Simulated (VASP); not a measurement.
Here is a VASP 6.6.1 calculation.

File INCAR:

```
SYSTEM = Mo
ALGO     = Fast           ! electronic algorithm
EDIFF    = 1E-6           ! SCF threshold, eV
ENCUT    = 520            ! plane-wave cutoff, eV
GGA      = PE             ! functional
ISIF     = 2              ! what is computed and relaxed
ISMEAR   = 0              ! smearing method
LASPH    = .TRUE.         ! aspherical terms in the spheres
LCHARG   = .FALSE.        ! write CHGCAR
LREAL    = .FALSE.        ! projectors in reciprocal space
LWAVE    = .FALSE.        ! write WAVECAR
NBANDS   = 13             ! bands
NELM     = 100            ! most SCF steps
PREC     = Accurate       ! precision mode
SIGMA    = 0.15           ! smearing width, eV
```

The input KPOINTS:

```
k-points
0
G
  22 22 22
  0 0 0
```

File POSCAR:

```
Mo
1.0
   -0.6824627329      1.6065284892      1.6065284892
    1.6065284892     -0.6824627329      1.6065284892
    1.6065284892      1.6065284892     -0.6824627329
Mo
1
Direct
    0.0000000000      0.0000000000      0.0000000000
```

Potentials or basis: VASP PAW PBE potentials, release 64 (Mo_sv).

Launch:

```bash
$ cat potpaw_PBE.64/Mo_sv/POTCAR > POTCAR
$ mpirun -np 1 vasp_std > vasp.out
```

**Question.** What does it give for the pressure?

**Answer.** 95.6 GPa.

**Question.** Predict the band gap on the k mesh.

**Answer.** None (metal or under the smearing width).

Stress tensor (GPa, compression positive):
```
95.59 13.56 13.56
13.56 95.59 13.56
13.56 13.56 95.59
```

Caveat: the pressure on the cell as given is tens of GPa.

Cost: the PBE single point behind this took 3.2 min (wall time) on one MPI rank of Intel Xeon Platinum 8259CL (Skylake/Cascade Lake). The host was shared with other jobs.
